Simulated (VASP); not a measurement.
**CdS (Greenockite): optical spectrum**

Aim: the dielectric function of CdS (Greenockite) for independent particles, and its static limit with local fields. The cell is of the wurtzite type, one of the forms listed for this formula. The start is a cell from a database of measured crystal structures.

Program: VASP 6.6.1. Level of theory: PBE; plane waves and PAW (Cd, S). Results are calculated unless marked as measured.

The database entry behind the starting cell differs from later determinations by our own check (about 0.35 % long), so it need not match the best structure at ambient conditions.

**1. Set-up**

It takes space group P6_3mc (No. 186, hexagonal). Conventional cell: a = 4.150 Å, b = 4.150 Å, c = 6.737 Å, α = 90.00°, β = 90.00°, γ = 120.00°. Nearest to Cd lie 4 S at 2.53 to 2.54 Å. S has 4 Cd at 2.53 to 2.54 Å nearest. Farther neighbours and most contacts between anions are not listed.

As a file:

```
Cd S
1.0
     4.15000    0.00000    0.00000
    -2.07500    3.59401    0.00000
     0.00000    0.00000    6.73700
Cd S
2 2
Cartesian
  2.0750 1.1980 3.3685
  0.0000 2.3960 0.0000
  2.0750 1.1980 5.8949
  0.0000 2.3960 2.5264
```

**2. Ground state**

The ground state comes first.

The input, INCAR:

```
SYSTEM = CdS
PREC = Accurate
ENCUT = 400
EDIFF = 1E-07
NELM = 100
ISMEAR = 0
SIGMA = 0.05
LREAL = .FALSE.
ALGO = Normal
GGA = PE
NBANDS = 24
LORBIT = 11
LWAVE = .FALSE.
LCHARG = .FALSE.
KPAR = 4
```

The input, POSCAR:

```
CdS
1.0
    4.1500000000      0.0000000000      0.0000000000
   -2.0750000000      3.5940054257      0.0000000000
    0.0000000000      0.0000000000      6.7370000000
Cd S
2 2
Direct
    0.6666666667      0.3333333333      0.5000000000
    0.3333333333      0.6666666667      0.0000000000
    0.6666666667      0.3333333333      0.8750000000
    0.3333333333      0.6666666667      0.3750000000
```

The input, KPOINTS:

```
Automatic mesh
0
Gamma
6 6 4
0 0 0
```

PAW data sets: Cd and S (PBE family, release 64).

Command:

```bash
$ mpirun -np 4 vasp_std
```

Log:

```text
[banner, memory and clock lines left out]
running    4 mpi-ranks, on    1 nodes
 distrk:  each k-point on    1 cores,    4 groups
 distr:  one band on    1 cores,    1 groups

 POSCAR found type information on POSCAR CdS
 POSCAR found :  2 types and       4 ions
 LDA part: xc-table for (Slater+PW92), standard interpolation
 POSCAR, INCAR and KPOINTS ok, starting setup
 FFT: planning ... GRIDC
 FFT: planning ... GRID_SOFT
 FFT: planning ... GRID
 WAVECAR not read
 entering main loop
       N       E                     dE             d eps       ncg     rms          rms(c)
DAV:   1     0.211545905247E+03    0.21155E+03   -0.15367E+04  1008   0.112E+03
DAV:   2    -0.310770064187E+01   -0.21465E+03   -0.20905E+03  1160   0.308E+02
DAV:   3    -0.132583828516E+02   -0.10151E+02   -0.10122E+02  1240   0.692E+01
DAV:   4    -0.133504548413E+02   -0.92072E-01   -0.92043E-01  1240   0.644E+00
DAV:   5    -0.133521463893E+02   -0.16915E-02   -0.16915E-02  1264   0.827E-01    0.112E+01
DAV:   6    -0.122825277720E+02    0.10696E+01   -0.22238E+00  1352   0.153E+01    0.887E+00
DAV:   7    -0.122642409516E+02    0.18287E-01   -0.80913E-01  1112   0.495E+00    0.398E+00
DAV:   8    -0.122604289002E+02    0.38121E-02   -0.10673E-01  1224   0.333E+00    0.548E-01
DAV:   9    -0.122588436241E+02    0.15853E-02   -0.18834E-02  1240   0.174E+00    0.163E-01
DAV:  10    -0.122590126814E+02   -0.16906E-03   -0.14961E-03  1208   0.407E-01    0.116E-01
DAV:  11    -0.122591192625E+02   -0.10658E-03   -0.22275E-04  1264   0.106E-01    0.103E-01
DAV:  12    -0.122591568403E+02   -0.37578E-04   -0.16282E-04  1112   0.749E-02    0.216E-02
DAV:  13    -0.122591613125E+02   -0.44722E-05   -0.16244E-05  1224   0.288E-02    0.660E-03
DAV:  14    -0.122591619297E+02   -0.61725E-06   -0.33136E-06  1120   0.177E-02    0.928E-03
DAV:  15    -0.122591616272E+02    0.30254E-06   -0.83601E-07  1256   0.468E-03    0.218E-03
DAV:  16    -0.122591616015E+02    0.25646E-07   -0.18439E-08   792   0.879E-04
   1 F= -.12259162E+02 E0= -.12259162E+02  d E =-.200099E-13
```

Wall time 40 s (4 MPI ranks of AMD EPYC 7R43, shared host); peak memory 0.69 GiB; 2.6 min of CPU time.

The logs omit lines about the potential files and the build; timing stands in the text.

OUTCAR, selected parts (step 2):

```text
ion  position               nearest neighbor table
   1  0.667  0.333  0.500-   3 2.53   4 2.54   4 2.54   4 2.54
   2  0.333  0.667  0.000-   4 2.53   3 2.54   3 2.54   3 2.54
   3  0.667  0.333  0.875-   1 2.53   2 2.54   2 2.54   2 2.54
   4  0.333  0.667  0.375-   2 2.53   1 2.54   1 2.54   1 2.54

  LATTYP: Found a hexagonal cell.
 ALAT       =     4.1500000000
 C/A-ratio  =     1.6233734940

 Subroutine GETGRP returns: Found 12 space group operations
 (whereof  6 operations were pure point group operations)

The static configuration has the point symmetry C_3v.
 The point group associated with its full space group is C_6v.

 Found     21 irreducible k-points:

   k-points           NKPTS =     21   k-points in BZ     NKDIM =     21   number of bands    NBANDS=     24

   dimension x,y,z NGX =    28 NGY =   28 NGZ =   48
   dimension x,y,z NGXF=    56 NGYF=   56 NGZF=   96

   ENCUT  =  400.0 eV  29.40 Ry    5.42 a.u.   6.77  6.77 10.99*2*pi/ulx,y,z

   NELECT =      36.0000    total number of electrons

 k-points in reciprocal lattice and weights: Automatic mesh
   0.00000000  0.00000000  0.00000000       0.007
   0.16666667 -0.00000000  0.00000000       0.042
   0.33333333  0.00000000  0.00000000       0.042
   0.50000000 -0.00000000  0.00000000       0.021
   0.16666667  0.16666667  0.00000000       0.042
   0.33333333  0.16666667  0.00000000       0.083
   0.33333333  0.33333333  0.00000000       0.014
   0.00000000  0.00000000  0.25000000       0.014
   0.16666667 -0.00000000  0.25000000       0.083
[...]
0.33333333  0.16666667  0.50000000       0.083
   0.33333333  0.33333333  0.50000000       0.014

 average (electrostatic) potential at core
       1 -39.3610       2 -39.3610       3 -89.2395       4 -89.2395

 E-fermi :   1.4513

 k-point     1 :       0.0000    0.0000    0.0000
  band No.  band energies     occupation
    ...
     14       0.4508      2.00000
     15       0.4508      2.00000
     16       1.1658      2.00000
     17       1.2079      2.00000
     18       1.2079      2.00000
     19       2.4038      0.00000
     20       3.9968      0.00000
     21       7.6793      0.00000
     22       7.6793      0.00000
     23       8.0158      0.00000
    ...

 k-point     2 :       0.1667   -0.0000    0.0000
  band No.  band energies     occupation
    ...
     14      -0.5008      2.00000
     15       0.0167      2.00000
     16       0.1407      2.00000
     17       0.9647      2.00000
     18       1.0265      2.00000
     19       3.5443      0.00000
     20       4.8506      0.00000
     21       6.9722      0.00000
     22       8.0302      0.00000
     23       8.0351      0.00000
    ...

 k-point     3 :       0.3333    0.0000    0.0000
  band No.  band energies     occupation
    ...
     14      -1.7168      2.00000
     15      -1.2938      2.00000
     16      -0.3967      2.00000
     17       0.3922      2.00000
     18       0.6608      2.00000
     19       4.6294      0.00000
     20       5.2059      0.00000
     21       6.5817      0.00000
     22       7.4207      0.00000
     23       8.2710      0.00000
    ...

  Total        1.1285779      1.1285779      1.5346107      0.0000000      0.0000000      0.0000000
  in kB       17.9948720     17.9948720     24.4689557      0.0000000      0.0000000      0.0000000
  external PRESSURE =      20.1528999 kB  Pullay stress =       0.0000000 kB

  energy-cutoff  :      400.00
  volume of cell :      100.48
      direct lattice vectors                 reciprocal lattice vectors
     4.150000000  0.000000000  0.000000000     0.240963855  0.139120547  0.000000000
    -2.075000000  3.594005426  0.000000000     0.000000000  0.278241094  0.000000000
     0.000000000  0.000000000  6.737000000     0.000000000  0.000000000  0.148434021

 POSITION                                       TOTAL-FORCE (eV/Angst)
 -----------------------------------------------------------------------------------
      2.07500      1.19800      3.36850         0.000000      0.000000     -0.068843
     -0.00000      2.39600      0.00000         0.000000      0.000000     -0.068843
      2.07500      1.19800      5.89487        -0.000000     -0.000000      0.068843
     -0.00000      2.39600      2.52637         0.000000      0.000000      0.068843
 -----------------------------------------------------------------------------------
    total drift:                               -0.000000      0.000000     -0.000845

  FREE ENERGIE OF THE ION-ELECTRON SYSTEM (eV)
  ---------------------------------------------------
  free  energy   TOTEN  =       -12.2591616015 eV

  energy  without entropy=      -12.2591616015  energy(sigma->0) =      -12.25916160

 total charge
# of ion       s       p       d       tot
------------------------------------------
    1        0.423   0.319   9.562  10.303
    2        0.423   0.319   9.562  10.303
    3        1.323   2.399   0.000   3.722
    4        1.323   2.399   0.000   3.722
--------------------------------------------------
tot          3.492   5.436  19.123  28.051

[... 3 further parts left out ...]
```

The gap is read on the k-mesh alone, so it is an upper bound where the band edges lie off the mesh.

This step gave:

- free energy (TOTEN): -12.26 eV
- Fermi energy: 1.451 eV
- pressure: 2.015 GPa
- gap on the k-mesh: 1.196 eV
- least direct gap on the k-mesh: 1.196 eV

The cell has a gap of 1.20 eV on this mesh and a pressure of +2.0 GPa, which holds the misfit of the given cell and coordinates with this functional, and any error of cutoff, mesh and data sets. Spin-orbit coupling is left out, which can shift or reorder these edges. Forces of up to 0.069 eV/Å remain in these settings.

**3. Spectrum**

LOPTICS sums the direct transitions; the mesh is finer and NBANDS larger than for the ground state.

Edit INCAR of step 2 so:

```diff
@@ -10,4 +10,3 @@
 GGA = PE
-NBANDS = 24
-LORBIT = 11
+NBANDS = 64
 LWAVE = .FALSE.
@@ -15 +14,4 @@
 KPAR = 4
+LOPTICS = .TRUE.
+NEDOS = 2000
+CSHIFT = 0.1
```

POSCAR is that of step 2.

The input, KPOINTS:

```
Automatic mesh
0
Gamma
9 9 5
0 0 0
```

Command:

```bash
$ mpirun -np 4 vasp_std
```

Log:

```text
[... set-up lines as in an earlier step ...]
 entering main loop
       N       E                     dE             d eps       ncg     rms          rms(c)
DAV:   1     0.271122013914E+03    0.27112E+03   -0.12427E+04  4632   0.421E+02
DAV:   2     0.247921266089E+01   -0.26864E+03   -0.23683E+03  5264   0.153E+02
DAV:   3    -0.132609600557E+02   -0.15740E+02   -0.15541E+02  5488   0.410E+01
DAV:   4    -0.133525638496E+02   -0.91604E-01   -0.91575E-01  5360   0.326E+00
DAV:   5    -0.133530593403E+02   -0.49549E-03   -0.49548E-03  5296   0.210E-01    0.112E+01
DAV:   6    -0.123003200765E+02    0.10527E+01   -0.31026E-01  6376   0.573E+00    0.899E+00
DAV:   7    -0.122618397353E+02    0.38480E-01   -0.28780E-01  5368   0.147E+00    0.392E+00
DAV:   8    -0.122610422134E+02    0.79752E-03   -0.28369E-02  5248   0.889E-01    0.472E-01
DAV:   9    -0.122611421785E+02   -0.99965E-04   -0.24261E-03  5312   0.326E-01    0.137E-01
DAV:  10    -0.122612363073E+02   -0.94129E-04   -0.33878E-04  5304   0.103E-01    0.105E-01
DAV:  11    -0.122614142889E+02   -0.17798E-03   -0.21494E-04  5152   0.421E-02    0.646E-02
DAV:  12    -0.122614121489E+02    0.21400E-05   -0.37552E-06  5256   0.559E-03    0.213E-02
DAV:  13    -0.122614163444E+02   -0.41955E-05   -0.32396E-06  5144   0.504E-03    0.102E-02
DAV:  14    -0.122614161225E+02    0.22189E-06   -0.19052E-07  5400   0.120E-03    0.337E-03
DAV:  15    -0.122614161943E+02   -0.71808E-07   -0.23304E-08  4600   0.428E-04
   1 F= -.12261416E+02 E0= -.12261416E+02  d E =-.373311E-11
 optical routines
 imaginary and real dielectric function
 recalculating local potential from charge density
 direction            1
 direction            2
 direction            3
```

Wall time 1.8 min (4 MPI ranks); peak memory 1.2 GiB.

Parts of OUTCAR (step 3):

```text
 Found     36 irreducible k-points:

   k-points           NKPTS =     36   k-points in BZ     NKDIM =     36   number of bands    NBANDS=     64

   NELECT =      36.0000    total number of electrons

 E-fermi :   1.4154

 k-point     1 :       0.0000    0.0000    0.0000
  band No.  band energies     occupation
    ...
     14       0.4496      2.00000
     15       0.4496      2.00000
     16       1.1647      2.00000
     17       1.2066      2.00000
     18       1.2066      2.00000
     19       2.4031      0.00000
     20       3.9964      0.00000
     21       7.6789      0.00000
     22       7.6789      0.00000
     23       8.0154      0.00000
    ...

 k-point     2 :       0.1111   -0.0000    0.0000
  band No.  band energies     occupation
    ...
     14      -0.0405      2.00000
     15       0.2997      2.00000
     16       0.5162      2.00000
     17       1.0760      2.00000
     18       1.1225      2.00000
     19       3.0729      0.00000
     20       4.4644      0.00000
     21       7.2683      0.00000
     22       7.8610      0.00000
     23       8.1754      0.00000
    ...

  Total        1.1208987      1.1208987      1.5403214      0.0000000     -0.0000000      0.0000000
  in kB       17.8724288     17.8724288     24.5600111      0.0000000     -0.0000000      0.0000000
  external PRESSURE =      20.1016229 kB  Pullay stress =       0.0000000 kB

 POSITION                                       TOTAL-FORCE (eV/Angst)
 -----------------------------------------------------------------------------------
      2.07500      1.19800      3.36850         0.000000      0.000000     -0.069780
     -0.00000      2.39600      0.00000        -0.000000     -0.000000     -0.069780
      2.07500      1.19800      5.89487         0.000000      0.000000      0.069780
     -0.00000      2.39600      2.52637        -0.000000     -0.000000      0.069780
 -----------------------------------------------------------------------------------
    total drift:                               -0.000000      0.000000     -0.000819

  FREE ENERGIE OF THE ION-ELECTRON SYSTEM (eV)
  ---------------------------------------------------
  free  energy   TOTEN  =       -12.2614161943 eV

  energy  without entropy=      -12.2614161943  energy(sigma->0) =      -12.26141619

 plasma frequency squared (from intraband transitions) (eV^2)
  --------------------------------------------------------------------------------------
       0.000       0.000       0.000
       0.000       0.000       0.000
       0.000       0.000       0.000

[... 7 parts as in an earlier step ...]

[... 6 further parts left out ...]
```

These are independent-particle spectra without excitons or local fields, and fine structure depends on the mesh and on CSHIFT.

Numbers from this step:

* Fermi energy: 1.415 eV
* pressure: 2.010 GPa

The imaginary dielectric function has structure finer than the step of the table below, so its rows give means over 0.5 eV, whole bins alone (the curve runs from 0 to 25.0 eV). Peaks (eV: height): xx 1.94: 2.73, 3.42: 4.06, 4.11: 7.23, 5.17: 7.28, 5.63: 7.34, 6.50: 8.40, 7.83: 7.68; zz 1.25: 1.87, 1.99: 3.49, 3.24: 3.59, 4.06: 7.13, 4.62: 10.5, 6.74: 9.29, 7.88: 8.45.

Absorption under the direct gap is the tail of the CSHIFT broadening, and fine structure depends on the mesh. The imaginary dielectric function by photon energy; means over each step:

```tsv
photon energy (eV)	xx	zz
0.5	0.0670	0.0640
1.0	0.735	0.641
1.5	0.643	0.771
2.0	1.60	1.95
2.5	1.76	1.43
3.0	1.97	2.29
3.5	3.16	2.57
4.0	5.23	4.56
4.5	5.44	7.97
5.0	6.73	7.39
5.5	5.81	4.93
6.0	5.87	5.51
6.5	8.16	7.65
7.0	6.91	7.49
7.5	6.76	5.85
8.0	6.29	6.93
8.5	3.71	3.57
9.0	2.89	2.86
9.5	2.28	2.28
10.0	2.10	2.22
10.5	1.60	1.76
11.0	1.78	1.66
11.5	1.45	1.41
12.0	1.04	0.933
12.5	1.01	1.02
13.0	0.999	1.04
13.5	0.847	0.837
14.0	0.996	1.05
14.5	0.960	1.03
15.0	0.781	0.763
15.5	0.658	0.669
16.0	0.666	0.634
16.5	0.563	0.512
17.0	0.503	0.480
17.5	0.531	0.492
18.0	0.449	0.385
18.5	0.368	0.344
19.0	0.462	0.453
19.5	0.528	0.556
20.0	0.465	0.492
20.5	0.422	0.437
21.0	0.365	0.396
21.5	0.369	0.349
22.0	0.370	0.351
22.5	0.328	0.349
23.0	0.309	0.305
23.5	0.291	0.273
24.0	0.290	0.295
24.5	0.235	0.241
```

Real dielectric function against photon energy:

```tsv
photon energy (eV)	xx	zz
0	6.40	6.46
1	7.24	7.26
2	6.00	6.71
3	7.34	7.27
4	8.99	10.3
5	5.11	3.16
6	4.37	3.50
7	0.794	-0.750
8	-2.73	-2.69
9	-1.78	-1.65
10	-1.18	-0.835
11	-0.666	-0.466
12	-0.603	-0.513
13	-0.218	-0.113
14	0.0824	0.116
15	-0.110	-0.141
16	0.118	0.0482
17	0.238	0.264
18	0.222	0.236
19	0.496	0.534
20	0.369	0.357
21	0.423	0.430
22	0.484	0.510
23	0.505	0.492
24	0.533	0.534
```

(Continued in part 2 of 2.)

[Lines on the potential files, build, host, timing and source positions are cut from VASP's logs without a mark.]

[Logs are printed without paths, hosts, clocks, repeated set-up lines and the standing remarks that a program may print on its own settings, such as how far it seeks lower states.]

[Hosts, paths, dates, database ids (printed as entryN), source tags and the programs' standing remarks are cut or masked in the printed files.]
